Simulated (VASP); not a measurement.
# Ca3PbO (P4/mmm) in VASP: further runs, part 2 of 2

VASP 6.6.1. The steps go on from the part before.

### 3 Single point, PBEsol (strain +0.000 along x and y, -0.015 along z)

Input file INCAR:

```
SYSTEM = Ca3PbO
PREC = Accurate
ENCUT = 520
EDIFF = 1E-6
ISMEAR = 0
SIGMA = 0.15
LREAL = .False.
LASPH = .True.
NELM = 100
ALGO = Normal
ISIF = 2
LWAVE = .False.
LCHARG = .False.
GGA = PS
NBANDS = 33
```

Input file KPOINTS:

```
regular mesh
0
Gamma
  10 10 10
  0 0 0
```

Input file POSCAR:

```
Ca3PbO
1.0
    4.8470000000      0.0000000000      0.0000000000
    0.0000000000      4.8470000000      0.0000000000
    0.0000000000      0.0000000000      4.7742950000
Ca Pb O
3 1 1
Direct
    0.0000000000      0.5000000000      0.5000000000
    0.5000000000      0.0000000000      0.5000000000
    0.5000000000      0.5000000000      0.0000000000
    0.0000000000      0.0000000000      0.0000000000
    0.5000000000      0.5000000000      0.5000000000
```

Potentials or basis: VASP PAW PBE potentials, release 64 (Ca_sv, Pb_d, O).

Started as:

```console
$ cat potpaw_PBE.64/Ca_sv/POTCAR potpaw_PBE.64/Pb_d/POTCAR potpaw_PBE.64/O/POTCAR > POTCAR
$ mpirun -np 1 vasp_std > vasp.out
```

It took 10 min on 1 thread of Intel Xeon 8259CL, shared host; peak memory 0.52 GiB.

It converged, with:

| Property | Result |
| --- | --- |
| Free energy | -23.7417 eV |
| Pressure | -0.6 GPa |
| Band gap on the k mesh | zero (bands 25 and 26 overlap by 0.05 eV) |

Stress tensor (GPa, compression positive):
```
-1.01  0.00  0.00
 0.00 -1.01  0.00
 0.00  0.00  0.21
```

Levels at points of the mesh, in eV from the Fermi level:
| k point | band 23 | band 24 | band 25 | band 26 | band 27 | band 28 |
| --- | --- | --- | --- | --- | --- | --- |
| (0.00, 0.00, 0.00) | -0.07 | -0.01 | 0.05 | 0.05 | 0.18 | 0.67 |
| (0.50, 0.00, 0.00) | -3.36 | -0.95 | -0.84 | 1.06 | 1.06 | 2.12 |
| (0.50, 0.50, 0.00) | -2.37 | -2.37 | -0.96 | 1.46 | 2.01 | 2.01 |
| (0.00, 0.00, 0.50) | -3.34 | -0.95 | -0.95 | 1.06 | 1.07 | 2.08 |
| (0.50, 0.00, 0.50) | -2.35 | -2.34 | -1.05 | 1.53 | 1.93 | 1.96 |
| (0.50, 0.50, 0.50) | -1.68 | -1.67 | -1.67 | 0.91 | 1.04 | 1.04 |

Caveat: the cell differs from its parent crystal (strain +0.000 along x and y, -0.015 along z); semilocal functionals underestimate gaps, and a narrow one can read as zero; the PAW data sets were made with another functional, which shifts forces and pressure a little; spin-orbit coupling is left out, which moves the levels of the heavy elements.

### 4 Single point, PBEsol (strain -0.015 along x and y, +0.015 along z)

Input file INCAR:

```
  PREC = Accurate
  ENCUT = 520
  EDIFF = 1E-6
  ISMEAR = 0
  SIGMA = 0.15
  LREAL = F
  LASPH = T
  NELM = 80
  ALGO = Normal
  ISIF = 2
  LWAVE = F
  LCHARG = F
  GGA = PS
  NBANDS = 33
```

Input file KPOINTS:

```
regular mesh
0
Gamma
  10 10 10
```

POSCAR: that of step 3 with these lines changed.

```diff
@@ -2,5 +2,5 @@
 1.0
-    4.8470000000      0.0000000000      0.0000000000
-    0.0000000000      4.8470000000      0.0000000000
-    0.0000000000      0.0000000000      4.7742950000
+    4.7742950000      0.0000000000      0.0000000000
+    0.0000000000      4.7742950000      0.0000000000
+    0.0000000000      0.0000000000      4.9197050000
 Ca Pb O
```

Potentials or basis: VASP PAW PBE potentials, release 64 (Ca_sv, Pb_d, O).

Started as:

```console
$ cat potpaw_PBE.64/Ca_sv/POTCAR potpaw_PBE.64/Pb_d/POTCAR potpaw_PBE.64/O/POTCAR > POTCAR
$ mpirun -np 1 vasp_std > vasp.out
```

OUTCAR:

```text
PREC = Accurate
   ENCUT = 520
   EDIFF = 1E-6
   ISMEAR = 0
   LREAL = F
   LASPH = T
   NELM = 80
   ISIF = 2
   GGA = PS

 ion  position               nearest neighbor table
   1  0.000  0.500  0.500-   5 2.39   5 2.39   4 3.43   4 3.43   4 3.43   4 3.43
   2  0.500  0.000  0.500-   5 2.39   5 2.39   4 3.43   4 3.43   4 3.43   4 3.43
   3  0.500  0.500  0.000-   5 2.46   5 2.46   4 3.38   4 3.38   4 3.38   4 3.38
   4  0.000  0.000  0.000-   3 3.38   3 3.38   3 3.38   3 3.38   2 3.43   1 3.43   2 3.43   1 3.43
                             2 3.43   1 3.43   2 3.43   1 3.43
[... 1071 lines left out ...]
  -------------------------------------------------------------------------------------
  Total        0.1736038      0.1736038     -1.4860697      0.0000000      0.0000000      0.0000000
  in kB        2.4803452      2.4803452    -21.2320630      0.0000000      0.0000000      0.0000000
  external PRESSURE =      -5.4237909 kB  Pullay stress =       0.0000000 kB

 VOLUME and BASIS-vectors are now :
 -----------------------------------------------------------------------------
  energy-cutoff  :      520.00
  volume of cell :      112.14
      direct lattice vectors                 reciprocal lattice vectors
     4.774295000  0.000000000  0.000000000     0.209455009  0.000000000  0.000000000
     0.000000000  4.774295000  0.000000000     0.000000000  0.209455009  0.000000000
     0.000000000  0.000000000  4.919705000     0.000000000  0.000000000  0.203264220

 POSITION                                       TOTAL-FORCE (eV/Angst)
 -----------------------------------------------------------------------------------
      0.00000      2.38715      2.45985         0.000000      0.000000      0.000000
      2.38715      0.00000      2.45985         0.000000      0.000000      0.000000
      2.38715      2.38715      0.00000         0.000000      0.000000      0.000000
      0.00000      0.00000      0.00000         0.000000      0.000000      0.000000
      2.38715      2.38715      2.45985         0.000000      0.000000      0.000000
 -----------------------------------------------------------------------------------
    total drift:                                0.000000      0.000000      0.000000

  FREE ENERGIE OF THE ION-ELECTRON SYSTEM (eV)
  ---------------------------------------------------
  free  energy   TOTEN  =       -23.7294313389 eV

  energy  without entropy=      -23.7277347396  energy(sigma->0) =      -23.72858304
```

OSZICAR:

```text
N       E                     dE             d eps       ncg     rms          rms(c)
DAV:   1     0.586051191299E+03    0.58605E+03   -0.24575E+04  8316   0.158E+03
DAV:   2     0.288335966099E+02   -0.55722E+03   -0.53930E+03  8726   0.469E+02
DAV:   3    -0.226480263678E+02   -0.51482E+02   -0.50893E+02 13454   0.138E+02
DAV:   4    -0.255947491490E+02   -0.29467E+01   -0.29215E+01 12568   0.292E+01
DAV:   5    -0.258123398272E+02   -0.21759E+00   -0.21748E+00 13701   0.661E+00    0.975E+00
DAV:   6    -0.238342119720E+02    0.19781E+01   -0.11636E+01 11797   0.156E+01    0.470E+00
DAV:   7    -0.237750525238E+02    0.59159E-01   -0.12138E+00 10835   0.545E+00    0.255E+00
DAV:   8    -0.237346240011E+02    0.40429E-01   -0.23609E-01 10625   0.307E+00    0.620E-01
DAV:   9    -0.237289844488E+02    0.56396E-02   -0.68983E-02 13194   0.110E+00    0.231E-01
DAV:  10    -0.237292734595E+02   -0.28901E-03   -0.96050E-03 11227   0.457E-01    0.676E-02
DAV:  11    -0.237296181249E+02   -0.34467E-03   -0.15039E-03 11762   0.195E-01    0.993E-02
DAV:  12    -0.237294252810E+02    0.19284E-03   -0.11534E-03 10831   0.123E-01    0.542E-03
DAV:  13    -0.237294308114E+02   -0.55304E-05   -0.62313E-05 11301   0.398E-02    0.163E-03
DAV:  14    -0.237294313389E+02   -0.52746E-06   -0.40979E-06 10655   0.848E-03
   1 F= -.23729431E+02 E0= -.23728583E+02  d E =-.169660E-02
```

Run time: 11 min. Hardware: 1 thread of Intel Xeon 8259CL, shared host; peak memory 0.54 GiB.

Results:

```yaml
Free_energy: -23.7294 eV
Pressure: -0.5 GPa
Band_gap_on_the_k_mesh: zero (bands 25 and 26 overlap by 0.06 eV)
```

Levels at points of the mesh, in eV from the Fermi level:
```tsv
k point	band 22	band 23	band 24	band 25	band 26	band 27	band 28	band 29
(0.00, 0.00, 0.00)	-4.17	-0.12	-0.07	0.03	0.18	0.18	0.67	0.67
(0.50, 0.00, 0.00)	-4.29	-3.34	-1.05	-0.84	1.04	1.08	2.10	2.26
(0.50, 0.50, 0.00)	-4.54	-2.33	-2.33	-1.13	1.61	1.89	1.89	2.08
(0.00, 0.00, 0.50)	-4.26	-3.38	-0.83	-0.83	1.05	1.07	1.99	2.32
(0.50, 0.00, 0.50)	-4.40	-2.37	-2.36	-0.96	1.46	1.94	1.99	2.03
(0.50, 0.50, 0.50)	-5.40	-1.68	-1.68	-1.65	0.91	0.91	1.16	2.47
```

Caveat: the cell differs from its parent crystal (strain -0.015 along x and y, +0.015 along z); semilocal functionals underestimate gaps, and a narrow one can read as zero; the PAW data sets were made with another functional, which shifts forces and pressure a little; spin-orbit coupling is left out, which moves the levels of the heavy elements.

### 5 Single point, PBEsol (strain -0.015 along x and y, +0.030 along z)

Input file INCAR:

```
SYSTEM = Ca3PbO
PREC     = Accurate       ! precision mode
ENCUT    = 520            ! plane-wave cutoff, eV
EDIFF    = 1E-6           ! SCF threshold, eV
ISMEAR   = 0              ! smearing method
SIGMA    = 0.15           ! smearing width, eV
LREAL    = .FALSE.        ! projectors in reciprocal space
LASPH    = .TRUE.         ! aspherical terms in the spheres
NELM     = 80             ! most SCF steps
ALGO     = Normal         ! electronic algorithm
ISIF     = 2              ! what is computed and relaxed
LWAVE    = .FALSE.        ! write WAVECAR
LCHARG   = .FALSE.        ! write CHGCAR
GGA      = PS             ! functional
NBANDS   = 33             ! bands
```

Input file KPOINTS:

```
Automatic mesh
0
G
  10 10 10
  0 0 0
```

POSCAR: that of step 4 with these lines changed.

```diff
@@ -4,3 +4,3 @@
     0.0000000000      4.7742950000      0.0000000000
-    0.0000000000      0.0000000000      4.9197050000
+    0.0000000000      0.0000000000      4.9924100000
 Ca Pb O
```

Started as:

```console
$ cat potpaw_PBE.64/Ca_sv/POTCAR potpaw_PBE.64/Pb_d/POTCAR potpaw_PBE.64/O/POTCAR > POTCAR
$ mpirun -np 1 vasp_std > vasp.out
```

It took 10 min on 1 thread of Intel Xeon 8259CL, shared host; peak memory 0.54 GiB.

The run converged. Its results:

| Item | Value |
| --- | --- |
| Free energy | -23.7014 eV |
| Pressure | -1.2 GPa |
| Band gap on the k mesh | zero (bands 25 and 26 overlap by 0.09 eV) |

Stress tensor (GPa, compression positive):
```
-0.14  0.00  0.00
 0.00 -0.14  0.00
 0.00  0.00 -3.44
```

Levels at points of the mesh, in eV from the Fermi level:
| k point | band 21 | band 22 | band 23 | band 24 | band 25 | band 26 | band 27 | band 28 | band 29 | band 30 |
| --- | --- | --- | --- | --- | --- | --- | --- | --- | --- | --- |
| (0.00, 0.00, 0.00) | -4.13 | -4.13 | -0.17 | -0.15 | 0.08 | 0.21 | 0.21 | 0.69 | 0.69 | 0.76 |
| (0.50, 0.00, 0.00) | -4.39 | -4.25 | -3.30 | -1.10 | -0.79 | 1.01 | 1.11 | 2.02 | 2.29 | 2.74 |
| (0.50, 0.50, 0.00) | -5.35 | -4.54 | -2.29 | -2.29 | -1.15 | 1.60 | 1.84 | 1.84 | 2.08 | 2.08 |
| (0.00, 0.00, 0.50) | -4.20 | -4.20 | -3.36 | -0.78 | -0.78 | 1.05 | 1.08 | 1.89 | 2.33 | 2.84 |
| (0.50, 0.00, 0.50) | -5.28 | -4.35 | -2.36 | -2.34 | -0.91 | 1.38 | 1.88 | 1.98 | 2.05 | 2.24 |
| (0.50, 0.50, 0.50) | -5.37 | -5.33 | -1.67 | -1.67 | -1.63 | 0.86 | 0.86 | 1.23 | 2.44 | 2.44 |

Caveat: the cell differs from its parent crystal (strain -0.015 along x and y, +0.030 along z); semilocal functionals underestimate gaps, and a narrow one can read as zero; the PAW data sets were made with another functional, which shifts forces and pressure a little; spin-orbit coupling is left out, which moves the levels of the heavy elements.

### 6 The runs side by side

```csv
cell,gap on the mesh (eV),pressure (GPa)
"a = 4.992, b = 4.992, c = 4.920 Å, 5 atoms",0.04,-4.6
"a = 4.847, b = 4.847, c = 4.774 Å, 5 atoms",none,-0.6
"a = 4.774, b = 4.774, c = 4.920 Å, 5 atoms",none,-0.5
"a = 4.774, b = 4.774, c = 4.992 Å, 5 atoms",none,-1.2
```

Alike in all rows: task single point; level PBEsol; potentials or basis VASP PAW PBE potentials, release 64 (Ca_sv, Pb_d, O); no spin polarisation; k mesh 10 × 10 × 10; cutoff (eV) 520; smearing gaussian 0.15 eV.

Caveats: the PAW data sets were made with another functional, which shifts forces and pressure a little; spin-orbit coupling is left out, which moves the levels of the heavy elements; semilocal functionals underestimate gaps, and a narrow one can read as zero (at least some runs); the cell stands under tension (at least some runs).

Total energies depend on the potentials used, so only differences within one code and one set of settings carry meaning.
